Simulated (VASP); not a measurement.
A run of VASP 6.6.1 is set up as follows.

The input INCAR:

```
SYSTEM = MoSeS
ALGO = Normal ; EDIFF = 1E-6
ENCUT = 500 ; GGA = PS
GGA_COMPAT = .False. ; ISIF = 2
ISMEAR = 1 ; LASPH = .True.
LCHARG = .False. ; LREAL = .False.
LWAVE = .False. ; NBANDS = 35
NELM = 120 ; PREC = Accurate
SIGMA = 0.101
```

Contents of KPOINTS:

```
k-points
0
Gamma
  6 6 2
  0 0 0
```

The input POSCAR:

```
MoSeS
1.0
    3.2414956821      0.0000000000      0.0000000000
   -1.6207478410      2.8072176070      0.0000000000
    0.0000000000      0.0000000000     12.8718520875
Mo Se S
2 2 2
Direct
    0.0000000000      0.0000000000      0.2625184938
    0.0000000000      0.0000000000      0.7374815062
    0.6666666667      0.3333333333      0.8687443065
    0.3333333333      0.6666666667      0.1312556935
    0.3333333333      0.6666666667      0.3806468592
    0.6666666667      0.3333333333      0.6193531408
```

Potentials or basis: VASP PAW PBE potentials, release 64 (Mo_sv, Se, S).

Command:

```sh
$ cat potpaw_PBE.64/Mo_sv/POTCAR potpaw_PBE.64/Se/POTCAR potpaw_PBE.64/S/POTCAR > POTCAR
$ mpirun -np 1 vasp_std > vasp.out
```

Task: Predict the band gap on the k mesh.

Result: 0.76 eV (least direct gap 1.56 eV).

Task: What does it give for the largest force?

Result: 0.161 eV/Å.

Task: Estimate the pressure.

Result: -2.0 GPa.

Stress tensor (GPa, compression positive):
```
-2.67  0.00  0.00
 0.00 -2.67  0.00
 0.00  0.00 -0.63
```

Caveat: the PAW data sets were made with another functional, which shifts forces and pressure a little; this functional lacks dispersion, which binds layers or chains, so the pressure and a relaxed spacing across them are unreliable. A k mesh can miss the band edges.

Time and hardware: the PBEsol single point behind this (6 atoms in its input) needed 92 s of wall time on one MPI rank of Intel Xeon 8481C. The host was shared with other jobs.
